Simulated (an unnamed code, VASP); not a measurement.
# Cross-check of AlP between VASP and the unnamed code, part 2 of 3

Aim: how closely do two programs agree when they are given the same cell, functional and k mesh? The cell is taken from a series of runs on this material, whose earlier steps may have relaxed, scaled, displaced or heated it; both programs get it as it stands.

VASP 6.6.1 and the unnamed code.

So far: Starting point; VASP: zone-centre phonons, LDA, pair 1.

### 3. The unnamed code: zone-centre phonons, LDA, pair 1

Level of this step: the unnamed code beside VASP: Kohn-Sham DFT, plane waves, LDA (unnamed code).

The unnamed code runs on its PAW soft_1 files.

The same cell, functional (in two slightly different forms) and mesh now go to the unnamed code, which takes its cutoff from its data sets.

The input, input.yaml:

```yaml
crystal:
  lattice:
    - [-0.0561564856, 2.715131506, 2.715131506]
    - [2.715131506, -0.0561564856, 2.715131506]
    - [2.715131506, 2.715131506, -0.0561564856]
  atoms:
    - { symbol: Al, position: [0.0015383923, 0.0015383923, 0.0015383923] }
    - { symbol: P, position: [0.7484616077, 0.7484616077, 0.7484616077] }
kpoints:
  mp_grid: { grid: [12, 12, 12] }
hamiltonian:
  xc: lda
  pseudopotentials: { kind: paw, paw: { folder: soft_1 }, xc_functional: pbe }
scf:
  occupations: { method: fixed }
output:
  eigenvalues: true
phonons:
  method: dfpt
  dielectric: true
  rigid_motions: translations
```

Started as:

```console
$ dft run input.yaml --threads 4 --pin off --max-ram 10240MiB --backend cpu --events-out ev --progress --plain --runs-dir out
```

Numbers of over 12 decimals in the logs are rounded to 6 here.

Log:

```text
Engine: dft, x86_64-unknown-linux-gnu
Pseudopotentials: kind: paw
Pseudopotential: Al, paw, valence charge 3, recommended cutoff 420 eV (normal), soft_1/Al.paw
Pseudopotential: P, paw, valence charge 5, recommended cutoff 420 eV (normal), soft_1/P.paw
Functional definition: SPW92
  exchange = slater_x
  correlation = pw_c
Crystal: 2 atoms, lattice volume = 41.273 Å³
Basis set: ecut = 420 eV, 833 PW (Γ), exchange–correlation on 54×54×54 points (8 copies of the dense FFT grid, shifted against one another)
Bands: 8, of which v1, the nominal top of the filled ones, is band 4 counted from 1 (3 counted from 0)
Symmetry: 6 space group operations
k-points: 476 of 1728 (irreducible under 2 space group operations, time reversal used)
Non-local potential: Al, projectors of the file, l = 0: 2, l = 1: 2, l = 2: 1
Non-local potential: P, projectors of the file, l = 0: 2, l = 1: 2, l = 2: 1
PAW form: soft (Blöchl's): semilocal exchange-correlation on the pseudo side does not see the compensation charge
PAW frozen core: Al, regenerated for the run's functional, and the local potential with it (the file was generated under x = pbe(κ = 0.804, μ = 0.219515), c = pbe(β = 0.066725))
PAW frozen core: P, regenerated for the run's functional, and the local potential with it (the file was generated under x = pbe(κ = 0.804, μ = 0.219515), c = pbe(β = 0.066725))
PAW one-centre angular grid: Al, 110 points (default); XC on 64 Gauss nodes
PAW one-centre angular grid: P, 110 points (default); XC on 64 Gauss nodes
Initial density: superposition of atomic densities (chi_scale 0.1, normalization cell, long waves kept (reshape's long-wave potential 0.00 eV rms))
Initial wavefunctions: pseudopotential atomic-orbital guess
Functional: x = slater, c = lda
SCF iter   1: F=—  HF=-1240.390536 eV  |F-HF|=—  |Δ(HF+E_count)|=         —  Δρ=4.38e-2  dr2=1.05e0  ethr=3.10e-3  ⟨swp⟩=5.4  Hψ=28238  notcnv=0  defer=929
preconditioner: auto → none  [insulator: Δε(μ)=2.033 eV  Ē_g=10.097 eV  n_scr=8 (ndim 8)  ℏωp=16.3 eV  f_vac=0.000  ε∞_Penn≈3.6]
SCF iter   2: F=—  HF=-1240.053521 eV  |F-HF|=—  |Δ(HF+E_count)|=   3.37e-1  Δρ=1.76e-2  dr2=9.10e-2  ethr=3.10e-3  ⟨swp⟩=3.5  Hψ=11056  notcnv=0  defer=914
SCF iter   3: F=—  HF=-1240.026010 eV  |F-HF|=—  |Δ(HF+E_count)|=   2.75e-2  Δρ=5.96e-3  dr2=1.17e-2  ethr=1.14e-3  ⟨swp⟩=2.3  Hψ=5027  notcnv=0  defer=928
SCF iter   4: F=—  HF=-1240.022506 eV  |F-HF|=—  |Δ(HF+E_count)|=   3.50e-3  Δρ=5.00e-4  dr2=1.04e-4  ethr=1.46e-4  ⟨swp⟩=2.8  Hψ=5671  notcnv=0  defer=926
SCF iter   5: F=—  HF=-1240.022487 eV  |F-HF|=—  |Δ(HF+E_count)|=   1.91e-5  Δρ=6.15e-5  dr2=1.50e-6  ethr=1.30e-6  ⟨swp⟩=2.5  Hψ=6587  notcnv=0  defer=923
SCF iter   6: F=—  HF=-1240.022486 eV  |F-HF|=—  |Δ(HF+E_count)|=   6.15e-7  Δρ=2.20e-5  dr2=8.08e-8  ethr=1.87e-8  ⟨swp⟩=2.6  Hψ=5931  notcnv=0  defer=706
SCF iter   7: F=—  HF=-1240.022486 eV  |F-HF|=—  |Δ(HF+E_count)|=   7.96e-9  Δρ=3.18e-6  dr2=2.17e-9  ethr=1.01e-9  ⟨swp⟩=2.1  Hψ=5000  notcnv=0  defer=707
SCF iter   8: F=-1240.022486 eV  HF=-1240.022486 eV  |F-HF|=4.55e-13  |Δ(HF+E_count)|=  6.78e-11  Δρ=2.43e-7  dr2=1.97e-11  ethr=1.25e-12  ⟨swp⟩=10.6  Hψ=32143  notcnv=0
SCF 1 converged in 8 iterations: F = -1240.022486 eV  dr2 = 1.97e-11
  greatest PAW one-centre occupation: 0.770 electrons in one spin orbital (limit 2), on the P atom at site 1 (counted from 0), in its partial waves of l = 0
NSCF: frozen V_eff on 5 k-points
DFPT response loops at Γ: preconditioner auto → none (the input reference at scf.mixing.eps_inf says where Resta's filter doesn't serve); β = 0.50; Broyden in place of MSR1
── the response to a field inside a basis, on 12×12×12 k-points: an SCF that follows is theirs, and a resumed run solves both again ──
Bands: 5, of which v1, the nominal top of the filled ones, is band 4 counted from 1 (3 counted from 0)
k-points: 182 of 1728 (time reversal used)
Initial density: handed on by an earlier stage of this run
Initial wavefunctions: pseudopotential atomic-orbital guess (no wavefunctions were taken with the density)
Eigensolver: Dense (182 Hₖ)
SCF iter   1: F=—  HF=-1240.022125 eV  |F-HF|=—  |Δ(HF+E_count)|=         —  Δρ=3.96e-5  dr2=9.34e-8  ethr=1.00e-1
preconditioner: auto → none  [insulator: Δε(μ)=1.455 eV  Ē_g=7.656 eV  n_scr=8 (ndim 8)  ℏωp=16.3 eV  f_vac=0.000  ε∞_Penn≈5.6]
SCF iter   2: F=-1240.022125 eV  HF=-1240.022125 eV  |F-HF|=4.06e-8  |Δ(HF+E_count)|=   1.20e-7  Δρ=2.00e-5  dr2=2.35e-8  ethr=1.17e-9
SCF 1 converged in 2 iterations: F = -1240.022125 eV  dr2 = 2.35e-8
DFPT response loops at Γ: mixed as the last ones told, above
SCF converged after 8 iterations
Free energy (F): -1240.022486 eV
Harris-Foulkes:  -1240.022486 eV  (|F-HF|=4.55e-13)
Internal energy: -1240.022486 eV  (E = F + TS)
E sigma→0 (E₀):  -1240.022486 eV
Fermi energy:    4.877878 eV
--- Per-component energies (eV) ---
  E_band       = 2.360746
  E_kinetic    = 91.641372
  E_local      = -81.005325  (includes V_loc(G=0)·N_el)
  E_nonlocal   = 44.377878
  E_hartree    = 25.140364
  E_xc         = -109.619790
  E_vxc        = -90.789716  (∫ρ·V_xc dr)
  E_paw        = -974.554555  (= ΣΔE_a)
  E_vpaw       = -12.144186  (= ΣTr[D̂ρ^β])
  E_aug_tail   = -0.000004  (compensation charges beyond the density's cutoff)
  E_ewald      = -236.175495
  E_core_change = 0.173068  (= ΣΔE_core)
  E_smearing   = -0.000000  (= −TS)
  E_closure    = -0.000000  (closes the sum)
  Σ components = -1240.022486   (vs F -1240.022486, Δ=0.00e0)
--- Band table (eV; the first three rows and the last of 476) ---
  k-point 0: bands = ["-6.7065", "4.6431", "4.6431", "4.8779", "7.6449", "9.0534", "9.0534", "9.4891"]
  k-point 1: bands = ["-6.6315", "4.0110", "4.5798", "4.7851", "8.0533", "9.1878", "9.1976", "9.5881"]
  k-point 2: bands = ["-6.4122", "2.7704", "4.4244", "4.6064", "8.1591", "9.4859", "9.7447", "10.1570"]
  k-point 475: bands = ["-4.9408", "-0.7175", "3.8206", "3.8206", "7.0673", "9.2861", "9.2861", "12.5825"]
--- Phonons (Γ-DFPT): 2 representative perturbations + reference, on 476 of 1728 k-points (Σ response iterations 6) ---
  k mesh reduced under 2 symmetry operations, with k and −k counted as one. Each operation leaves every solved perturbation unchanged. A smaller set is not considered because the run solves the response to a homogeneous field
  ASR residual: 8.342e-5 → 0.000e0 eV/Å²; symmetrization residual: 3.552e-7 eV/Å²
  ASR residual per site (eV/Å²): 8.34e-5 2.70e-5
  Γ frequencies (cm⁻¹): 0.00 0.00 0.00 421.39 421.39 431.06
  ε∞ (high-frequency dielectric tensor):
        8.405368    -0.067772    -0.067772
       -0.067772     8.405368    -0.067772
       -0.067772    -0.067772     8.405368
  ε⁰ (static dielectric tensor: ions relaxed, cell fixed):
       10.704193    -0.158783    -0.158783
       -0.158783    10.704193    -0.158783
       -0.158783    -0.158783    10.704193
  ε⁰ − ε∞ (ionic part):
        2.298825    -0.091011    -0.091011
       -0.091011     2.298825    -0.091011
       -0.091011    -0.091011     2.298825
  softest optical mode at Γ: 421.39 cm⁻¹; the repairs (sum rule, projections) moved no ω² at Γ by more than (0.99 cm⁻¹)²
  Born effective charges Z* (e; rows j = field, columns β = displacement):
    site 0:
         2.23743   -0.02815   -0.02815
        -0.02815    2.23743   -0.02815
        -0.02815   -0.02815    2.23743
    site 1:
        -2.23743    0.02815    0.02815
         0.02815   -2.23743    0.02815
         0.02815    0.02815   -2.23743
  Z* charge neutrality: 1.144e-3 e pre-enforcement
  solved inside a basis spanned on kpoints, on 12×12×12 k-points, its susceptibility summed on 16×16×16: ε∞ is read to err by 2.6e-2, Z* by 1.0e-2 e (field_mesh: kpoints solves on kpoints); Z* is corrected for what the basis lacks
  optical modes at Γ without the LO–TO term, one row a degenerate level:
      ω (cm⁻¹)  modes    IR ((D/Å)²/amu)
        421.39      2            16.4242
        431.06      1             7.6113
  optical modes at Γ + LO–TO along q̂ = [1.0000, 0.0000, 0.0000]:
      ω (cm⁻¹)  modes    IR ((D/Å)²/amu)
        421.39      1             8.2121
        427.65      1             7.8487
        479.33      1             7.9747
  optical modes at Γ + LO–TO along q̂ = [0.0000, 1.0000, 0.0000]:
      ω (cm⁻¹)  modes    IR ((D/Å)²/amu)
        421.39      1             8.2121
        427.65      1             7.8487
        479.33      1             7.9747
  optical modes at Γ + LO–TO along q̂ = [0.0000, 0.0000, 1.0000]:
      ω (cm⁻¹)  modes    IR ((D/Å)²/amu)
        421.39      1             8.2121
        427.65      1             7.8487
        479.33      1             7.9747
```

It took 16 s on 4 threads of Intel Xeon Platinum 8488C (Sapphire Rapids), shared host; peak memory 0.81 GiB.

The column dr2 measures how far the density is from self-consistency, as an energy; F and HF (Harris–Foulkes) agree once it is small.

### 4. Comparison

Known differences besides the potentials themselves: the two LDA forms differ slightly; fixed occupations in the unnamed code, narrow Gaussian smearing in VASP; VASP's response is taken on the typed mesh, the unnamed code refines its own for the field response alone; the cutoff is 420 eV in the unnamed code and 500 eV in VASP; VASP's log shows a relativistic correction to its local exchange, the unnamed code's none. Total energies have different zeros and are not compared.

Compared:

```tsv
quantity	unnamed code	VASP	difference
ε∞ xx	8.41	8.43	-0.27 %
ε∞ yy	8.41	8.43	-0.27 %
ε∞ zz	8.41	8.43	-0.27 %
Born charge of Al1 (mean of the diagonal) (e)	2.24	2.23	0.00
Born charge of P2 (mean of the diagonal) (e)	-2.24	-2.23	0.00
optical mode 1 to 2 (cm⁻¹)	421.4	421.9	-0.12 %
optical mode 3 (cm⁻¹)	431.1	431.6	-0.13 %
```

Modes are paired by rising frequency, not by their patterns, so a pair may set unlike modes beside each other; they are those without the splitting of longitudinal modes.

### 5. VASP: zone-centre phonons, LDA, pair 2

Second derivatives magnify differences that forces hide, and they need a tight electronic threshold. The cell compared in this pair holds 41.87 Å³, against 41.27 Å³ for the pair before.

The input, INCAR:

```
SYSTEM = AlP
PREC = Accurate
ENCUT = 500
EDIFF = 1E-08
NELM = 120
ISMEAR = 0
SIGMA = 0.01
LREAL = .FALSE.
ALGO = Normal
GGA = CA
NBANDS = 10
LORBIT = 11
LWAVE = .FALSE.
LCHARG = .FALSE.
ISIF = 2
IBRION = 8
LEPSILON = .TRUE.
LASPH = .TRUE.
GGA_COMPAT = .FALSE.
EFERMI = MIDGAP
KPAR = 2
```

The input, POSCAR:

```
AlP
1.0
   -0.0836316211      2.7148258606      2.7148258606
    2.7148258606     -0.0836316211      2.7148258606
    2.7148258606      2.7148258606     -0.0836316211
Al P
1 1
Direct
    0.0022444904      0.0022444904      0.0022444904
    0.7477555096      0.7477555096      0.7477555096
```

The input, KPOINTS:

```
Automatic mesh
0
Gamma
12 12 12
0 0 0
```

The projector-augmented-wave data sets are Al and P (LDA family, release 64).

Started as:

```console
$ mpirun -np 2 vasp_std
```

Log:

```text
[... set-up lines as in an earlier step ...]
 entering main loop
       N       E                     dE             d eps       ncg     rms          rms(c)
DAV:   1     0.104591582813E+02    0.10459E+02   -0.31006E+03  3788   0.594E+02
DAV:   2    -0.109572922922E+02   -0.21416E+02   -0.20541E+02  5020   0.899E+01
DAV:   3    -0.117897653855E+02   -0.83247E+00   -0.83105E+00  4772   0.181E+01
DAV:   4    -0.117962412876E+02   -0.64759E-02   -0.64751E-02  4602   0.191E+00
[...]
DAV:  12    -0.113724762637E+02    0.17792E-06   -0.87474E-07  4316   0.446E-03    0.292E-03
DAV:  13    -0.113724762828E+02   -0.19088E-07   -0.70865E-08  4350   0.168E-03    0.346E-04
DAV:  14    -0.113724762828E+02    0.33651E-10   -0.92768E-09  2304   0.465E-04
   1 F= -.11372476E+02 E0= -.11372476E+02  d E =0.000000E+00
 Linear response reoptimize wavefunctions to high precision
DAV:   1    -0.113724762828E+02   -0.32401E-11   -0.13454E-09  3348   0.208E-04
DAV:   2    -0.113724762828E+02    0.45475E-12   -0.78364E-11  2054   0.641E-05
 Linear response G [H, r] |phi>, progress :
  Direction:   1
[...]
RMM:  10    -0.575439596841E-02    0.45606E-08   -0.46281E-09 16906   0.588E-06    0.144E-06
 first order change of Fermi-energy   0.69158E+00
 force on displaced ion       1 direction 1 :  -9.231  -0.244  -0.244
 Born effective charge ion    1 direction 1 :   2.245  -0.042  -0.042
 Linear response progress:
  Degree of freedom:   2/  2
       N       E                     dE             d eps       ncg     rms          rms(c)
RMM:   1    -0.499547062100E-01   -0.49955E-01    0.41395E-02 22731   0.148E+00
RMM:   2    -0.488852452089E-01    0.10695E-02   -0.96732E-04 14754   0.214E-01    0.111E-01
RMM:   3    -0.491282500409E-01   -0.24300E-03   -0.12587E-04 15385   0.569E-02    0.591E-02
RMM:   4    -0.495527634910E-01   -0.42451E-03   -0.87717E-05 15406   0.428E-02    0.133E-02
[...]
RMM:   8    -0.495448358045E-01    0.58327E-06    0.17031E-08 16644   0.172E-04    0.164E-04
RMM:   9    -0.495448051838E-01    0.30621E-07    0.79229E-09 16821   0.357E-05    0.230E-05
RMM:  10    -0.495447990654E-01    0.61184E-08    0.53609E-09 17004   0.889E-06    0.105E-05
 first order change of Fermi-energy  -0.69118E+00
 force on displaced ion       2 direction 1 :  -9.234  -0.244  -0.244
 Born effective charge ion    2 direction 1 :  -2.247   0.042   0.042
 Born effective charges drift removed
 Linear response finished
```

Parts of OUTCAR (step 5):

```text
  Total       -0.9165296     -0.9165296     -0.9165296      0.4659341      0.4659341      0.4659341
  in kB      -35.0743056    -35.0743056    -35.0743056     17.8306474     17.8306474     17.8306474
  external PRESSURE =     -35.0743056 kB  Pullay stress =       0.0000000 kB

 POSITION                                       TOTAL-FORCE (eV/Angst)
 -----------------------------------------------------------------------------------
      0.01200      0.01200      0.01200         0.001203      0.001203      0.001203
      3.99752      3.99752      3.99752        -0.001203     -0.001203     -0.001203
 -----------------------------------------------------------------------------------
    total drift:                               -0.000050     -0.000050     -0.000050

 MACROSCOPIC STATIC DIELECTRIC TENSOR (including local field effects in DFT)
 ------------------------------------------------------
           8.490427    -0.100995    -0.100995
          -0.100995     8.490427    -0.100995
          -0.100995    -0.100995     8.490427
 ------------------------------------------------------

 MACROSCOPIC STATIC DIELECTRIC TENSOR IONIC CONTRIBUTION
 ------------------------------------------------------
           2.369851    -0.145335    -0.145335
          -0.145335     2.369851    -0.145335
          -0.145335    -0.145335     2.369851
 ------------------------------------------------------

[... 1 part as in an earlier step ...]

[... 1 further part left out ...]
```

### 6. The unnamed code: zone-centre phonons, LDA, pair 2

The same cell, functional (in two slightly different forms) and mesh now go to the unnamed code, which takes its cutoff from its data sets.

The cell is taken from a series of runs on this material, whose earlier steps may have relaxed, scaled, displaced or heated it; both programs get it as it stands.

input.yaml, the sections that differ from step 3:

```yaml
crystal:
  lattice:
    - [-0.0836316211, 2.7148258606, 2.7148258606]
    - [2.7148258606, -0.0836316211, 2.7148258606]
    - [2.7148258606, 2.7148258606, -0.0836316211]
  atoms:
    - { symbol: Al, position: [0.0022444904, 0.0022444904, 0.0022444904] }
    - { symbol: P, position: [0.7477555096, 0.7477555096, 0.7477555096] }
# kpoints, hamiltonian, scf, output, phonons: as in step 3
```

Started as:

```console
$ dft run input.yaml --threads 4 --pin off --max-ram 10240MiB --backend cpu --events-out ev --progress --plain --runs-dir out
```

Log:

```text
[...]
Crystal: 2 atoms, lattice volume = 41.867 Å³
Basis set: ecut = 420 eV, 845 PW (Γ), exchange–correlation on 54×54×54 points (8 copies of the dense FFT grid, shifted against one another)
Bands: 8, of which v1, the nominal top of the filled ones, is band 4 counted from 1 (3 counted from 0)
Symmetry: 6 space group operations
k-points: 476 of 1728 (irreducible under 2 space group operations, time reversal used)
[...]
optical modes at Γ + LO–TO along q̂ = [1.0000, 0.0000, 0.0000]:
      ω (cm⁻¹)  modes    IR ((D/Å)²/amu)
[...]
optical modes at Γ + LO–TO along q̂ = [0.0000, 1.0000, 0.0000]:
      ω (cm⁻¹)  modes    IR ((D/Å)²/amu)
[...]
472.22      1             8.0000
  optical modes at Γ + LO–TO along q̂ = [0.0000, 0.0000, 1.0000]:
      ω (cm⁻¹)  modes    IR ((D/Å)²/amu)
        411.25      1             8.3985
        421.53      1             7.9023
        472.22      1             8.0000
[key lines of the parts left out:]
SCF converged after 8 iterations
Free energy (F): -1239.999736 eV
Fermi energy:    4.808619 eV
```

It took 16 s on 4 threads of Intel Xeon Platinum 8488C (Sapphire Rapids), shared host; peak memory 0.82 GiB.

### 7. Side by side

Both answers:

```tsv
quantity	unnamed code	VASP	difference
ε∞ xx	8.47	8.49	-0.27 %
ε∞ yy	8.47	8.49	-0.27 %
ε∞ zz	8.47	8.49	-0.27 %
Born charge of Al1 (mean of the diagonal) (e)	2.25	2.25	0.00
Born charge of P2 (mean of the diagonal) (e)	-2.25	-2.25	0.00
optical mode 1 to 2 (cm⁻¹)	411.2	411.7	-0.11 %
optical mode 3 (cm⁻¹)	427.6	428.1	-0.13 %
```

Modes are paired by rising frequency, not by their patterns, so a pair may set unlike modes beside each other; they are those without the splitting of longitudinal modes.

[end of part 2 of 3]

[Lines on the potential files, build, host, timing and source positions are cut from VASP's logs without a mark.]

[Logs are printed without paths, hosts, clocks, repeated set-up lines and the standing remarks that a program may print on its own settings, such as how far it seeks lower states.]

[Hosts, paths, dates, database ids (printed as entryN), source tags and the programs' standing remarks are cut or masked in the printed files.]

[VASP runs that did not converge can be left out without a line of their own.]
